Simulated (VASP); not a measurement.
# LaS (Fm-3m) in VASP: a series of runs, part 2 of 2

VASP 6.6.1. Earlier steps stand in the parts before.

## 3. Relaxation of cell and atoms, PBE

This run uses another cell than the first one, of 25.38 Å³/atom, 1.012 times its volume.

File INCAR:

```
SYSTEM = LaS
PREC = Accurate
ENCUT = 600
EDIFF = 1E-7
ISMEAR = 1
SIGMA = 0.1
LREAL = .FALSE.
LASPH = .TRUE.
NELM = 80
ALGO = Normal
ISIF = 3
LWAVE = .FALSE.
LCHARG = .FALSE.
GGA = PE
IBRION = 2
NSW = 90
EDIFFG = -0.005
```

File KPOINTS:

```
Automatic mesh
0
G
  12 12 12
  0 0 0
```

File POSCAR:

```
LaS                                     
1.0
   -0.0000000000      2.9389271738      2.9389271738
    2.9389271738      0.0000000000      2.9389271738
    2.9389271738      2.9389271738      0.0000000000
  La              S             
     1     1
Direct
     0.0000000000000000    0.0000000000000000    0.0000000000000000
     0.5000000000000000    0.5000000000000000    0.5000000000000000
```

Potentials or basis: VASP PAW PBE potentials, release 64 (La, S).

The run is started by

```
> cat potpaw_PBE.64/La/POTCAR potpaw_PBE.64/S/POTCAR > POTCAR
> mpirun -np 1 vasp_std > vasp.out
```

OUTCAR:

```text
SYSTEM = LaS
   PREC = Accurate
   ENCUT = 600
   EDIFF = 1E-7
   ISMEAR = 1
   LREAL = .FALSE.
   LASPH = .TRUE.
   NELM = 80
   ISIF = 3
   GGA = PE
   IBRION = 2
   NSW = 90
   EDIFFG = -0.005

 ion  position               nearest neighbor table
   1  0.000  0.000  0.000-   2 2.94   2 2.94   2 2.94   2 2.94   2 2.94   2 2.94
   2  0.500  0.500  0.500-   1 2.94   1 2.94   1 2.94   1 2.94   1 2.94   1 2.94

  LATTYP: Found a face centered cubic cell.
 ALAT       =     5.8778543476

  Lattice vectors:

 A1 = (   0.0000000000,   2.9389271738,   2.9389271738)
 A2 = (   2.9389271738,   0.0000000000,   2.9389271738)
 A3 = (   2.9389271738,   2.9389271738,   0.0000000000)

Analysis of symmetry for initial positions (statically):
=====================================================================
 Subroutine PRICEL returns:
 Original cell was already a primitive cell.

 Routine SETGRP: Setting up the symmetry group for a
 face centered cubic supercell.

 Subroutine GETGRP returns: Found 48 space group operations
 (whereof 48 operations were pure point group operations)
 out of a pool of 48 trial point group operations.

The static configuration has the point symmetry O_h .

Analysis of symmetry for dynamics (positions and initial velocities):
=====================================================================
 Subroutine PRICEL returns:
 Original cell was already a primitive cell.

 Routine SETGRP: Setting up the symmetry group for a
 face centered cubic supercell.

 Subroutine GETGRP returns: Found 48 space group operations
 (whereof 48 operations were pure point group operations)
 out of a pool of 48 trial point group operations.

The dynamic configuration has the point symmetry O_h .

 Subroutine INISYM returns: Found 48 space group operations
 (whereof 48 operations are pure point group operations),
 and found     1 'primitive' translations

----------------------------------------------------------------------------------------

                                     Primitive cell

  volume of cell :      50.7687

  direct lattice vectors                    reciprocal lattice vectors
     0.000000000  2.938927174  2.938927174    -0.170130109  0.170130109  0.170130109
     2.938927174  0.000000000  2.938927174     0.170130109 -0.170130109  0.170130109
     2.938927174  2.938927174  0.000000000     0.170130109  0.170130109 -0.170130109

  length of vectors
     4.156270668  4.156270668  4.156270668     0.294673992  0.294673992  0.294673992

  position of ions in fractional coordinates (direct lattice)
     0.000000000  0.000000000  0.000000000
     0.500000000  0.500000000  0.500000000

  ion indices of the primitive-cell ions
   primitive index   ion index
                 1           1
                 2           2

----------------------------------------------------------------------------------------

 KPOINTS: Automatic mesh

Automatic generation of k-mesh.
[... 23 lines left out ...]
  0.000000  0.000000  0.000000      1.000000
  0.083333  0.000000  0.000000      8.000000
  0.166667  0.000000  0.000000      8.000000
  0.250000  0.000000  0.000000      8.000000
  0.333333  0.000000  0.000000      8.000000
  0.416667  0.000000  0.000000      8.000000
[... 16 lines left out ...]
  0.500000  0.166667  0.000000     24.000000
 -0.416667  0.166667  0.000000     24.000000
 [... further k-points ...]
   k-points           NKPTS =     72   k-points in BZ     NKDIM =     72   number of bands    NBANDS=     12
   number of dos      NEDOS =    301   number of ions     NIONS =      2
   total plane-waves  NPLWV =  46656
   dimension x,y,z NGX =    36 NGY =   36 NGZ =   36
   dimension x,y,z NGXF=    72 NGYF=   72 NGZF=   72
   ions per type =               1   1
   NGX,Y,Z   is equivalent  to a cutoff of  14.40, 14.40, 14.40 a.u.
   NGXF,Y,Z  is equivalent  to a cutoff of  28.80, 28.80, 28.80 a.u.
 SYSTEM =  LaS
   PREC   = accura    normal or accurate (medium, high low for compatibility)
   ISTART =      0    job   : 0-new  1-cont  2-samecut
   ICHARG =      2    charge: 1-file 2-atom 10-const
   ISPIN  =      1    spin polarized calculation?
   LNONCOLLINEAR =      F non collinear calculations
   LSORBIT =      F    spin-orbit coupling
   LASPH  =      T    aspherical Exc in radial PAW
   ENCUT  =  600.0 eV  44.10 Ry    6.64 a.u.   8.30  8.30  8.30*2*pi/ulx,y,z
   NELM   =     80;   NELMIN=  2; NELMDL= -5     # of ELM steps
   EDIFF  = 0.1E-06   stopping-criterion for ELM
   LREAL  =      F    real-space projection
   EDIFFG = -.5E-02   stopping-criterion for IOM
   NSW    =     90    number of steps for IOM
   IBRION =      2    ionic relax: 0-MD 1-quasi-New 2-CG
   NFREE  =      1    steps in history (QN), initial steepest desc. (CG)
   ISIF   =      3    stress and relaxation
   ISYM   =      2    0-nonsym 1-usesym 2-fastsym
   POTIM  = 0.5000    time-step for ionic-motion
   TEBEG  =    0.0;   TEEND  =   0.0 temperature during run
   PSTRESS=    0.0 pullay stress
   NELECT =      17.0000    total number of electrons
   NUPDOWN=      -1.0000    fix difference up-down
   EMIN   =  10.00;   EMAX   =-10.00  energy-range for DOS
   EFERMI =   0.00;   METHOD = LEGACY
   ISMEAR =     1;   SIGMA  =   0.10  broadening in eV -4-tet -1-fermi 0-gaus
   EFERMI_NEDOS =   21; number of points for ismear=-14 and -15
   IALGO  =     38    algorithm
   IMIX   =      4    mixing-type and parameters
     AMIX     =   0.40;   BMIX     =  1.00
     AMIX_MAG =   1.60;   BMIX_MAG =  1.00
  volume/ion in A,a.u.               =      25.38       171.30
  Fermi-wavevector in a.u.,A,eV,Ry     =   1.136822  2.148281 17.583671  1.292363
  Thomas-Fermi vector in A             =   2.273527
   LORBIT       =      0    0 simple, 1 ext, 2 COOP (PROOUT), +10 PAW based schemes
   GGA     = PE    functional components
   LHFCALC =     F    Hartree Fock is set to
   AEXX    =    0.0000 exact exchange contribution
   IVDW    =     0    specifies the selected vdW correction
   LEPSILON=     F    determine dielectric tensor
   LRPA    =     F    only Hartree local field effects (RPA)
 conjugate gradient relaxation of ions
 non-spin polarized calculation
 Methfessel and Paxton  Order N= 1 SIGMA  =   0.10
  energy-cutoff  :      600.00
  volume of cell :       50.77
 maximum number of plane-waves:      1717
 NGX is ok and might be reduce to    36
   NGX = 17   NGY = 17   NGZ = 17

 number of electron      17.0000000 magnetization

 Free energy of the ion-electron system (eV)
  ---------------------------------------------------
  ext. energy  EPLUGINS =         0.00000000
  ---------------------------------------------------
  free energy    TOTEN  =       -13.35080923 eV

  energy without entropy =      -13.35148131  energy(sigma->0) =      -13.35103325

 E-fermi :   8.8204     XC(G=0): -10.0275

 val. band max:        8.8114446764   @ k =  -0.3333   0.4167   0.1667
 cond. band min:       8.8657277191   @ k =  -0.0833   0.0833   0.0000
 fundamental gap:      0.0542830427
 Fermi energy:         8.8203800198

 k-point     1 :       0.0000    0.0000    0.0000
  band No.  band energies     occupation
      1     -24.3236      2.00000
      2      -7.8352      2.00000
      3      -7.8352      2.00000
      4      -7.8352      2.00000
      5      -5.1030      2.00000
      6       5.5257      2.00000
      7       5.5257      2.00000
      8       5.5257      2.00000
      9       9.0102     -0.02190
     10       9.0102     -0.02190
     11       9.0102     -0.02190
     12      10.0005     -0.00000
[... 331 lines left out ...]
 k-point    24 :      -0.4167    0.1667    0.0000
  band No.  band energies     occupation
      1     -24.2448      2.00000
      2      -8.8662      2.00000
      3      -8.0455      2.00000
      4      -7.9212      2.00000
      5      -3.9064      2.00000
      6       3.4393      2.00000
      7       4.2170      2.00000
      8       4.4701      2.00000
      9       9.7272     -0.00000
     10      10.0362     -0.00000
     11      10.2435     -0.00000
     12      10.5359     -0.00000

 [... further k-points ...]
[... 5 lines left out ...]
  --------------------------------------------------------------------------------------
  -------------------------------------------------------------------------------------
  Total        0.0001421      0.0001421      0.0001421     -0.0000000      0.0000000      0.0000000
  in kB        0.0044849      0.0044849      0.0044849     -0.0000000      0.0000000      0.0000000
  external PRESSURE =       0.0044849 kB  Pullay stress =       0.0000000 kB

 VOLUME and BASIS-vectors are now :
 -----------------------------------------------------------------------------
  energy-cutoff  :      600.00
  volume of cell :       50.77
      direct lattice vectors                 reciprocal lattice vectors
     0.000000000  2.938927174  2.938927174    -0.170130109  0.170130109  0.170130109
     2.938927174  0.000000000  2.938927174     0.170130109 -0.170130109  0.170130109
     2.938927174  2.938927174  0.000000000     0.170130109  0.170130109 -0.170130109

 POSITION                                       TOTAL-FORCE (eV/Angst)
 -----------------------------------------------------------------------------------
      0.00000      0.00000      0.00000         0.000000      0.000000     -0.000000
      2.93893      2.93893      2.93893        -0.000000     -0.000000      0.000000
 -----------------------------------------------------------------------------------
    total drift:                                0.000000      0.000000      0.000000

  FREE ENERGIE OF THE ION-ELECTRON SYSTEM (eV)
  ---------------------------------------------------
  free  energy   TOTEN  =       -13.3508092271 eV

  energy  without entropy=      -13.3514813099  energy(sigma->0) =      -13.35103325

 reached required accuracy - stopping structural energy minimisation
```

Wall time 27 s (1 thread of Intel Xeon 6975P-C (Granite Rapids), shared host); peak memory 0.26 GiB.

What came out:

| Property | Result |
| --- | --- |
| Free energy | -13.3508 eV |
| Pressure after relaxing | 0.0 GPa |
| Band gap on the k mesh | none (metal or under the smearing width) |

Final structure:
```xyz
2
Lattice="0.0000 2.9389 2.9389 2.9389 0.0000 2.9389 2.9389 2.9389 0.0000" Properties=species:S:1:pos:R:3 pbc="T T T"
La    0.0000    0.0000    0.0000
S     2.9389    2.9389    2.9389
```

Levels at points of the mesh, in eV from the Fermi level:
```tsv
k point	band 6	band 7	band 8	band 9	band 10	band 11
(0.00, 0.00, 0.00)	-3.29	-3.29	-3.29	0.19	0.19	0.19
(0.50, 0.00, 0.00)	-5.75	-4.74	-4.74	1.09	1.46	1.46
(0.50, 0.50, 0.00)	-3.74	-3.36	-3.36	-1.85	1.63	1.64
```

Caveat: the relaxation stopped at its first step, so nothing moved.
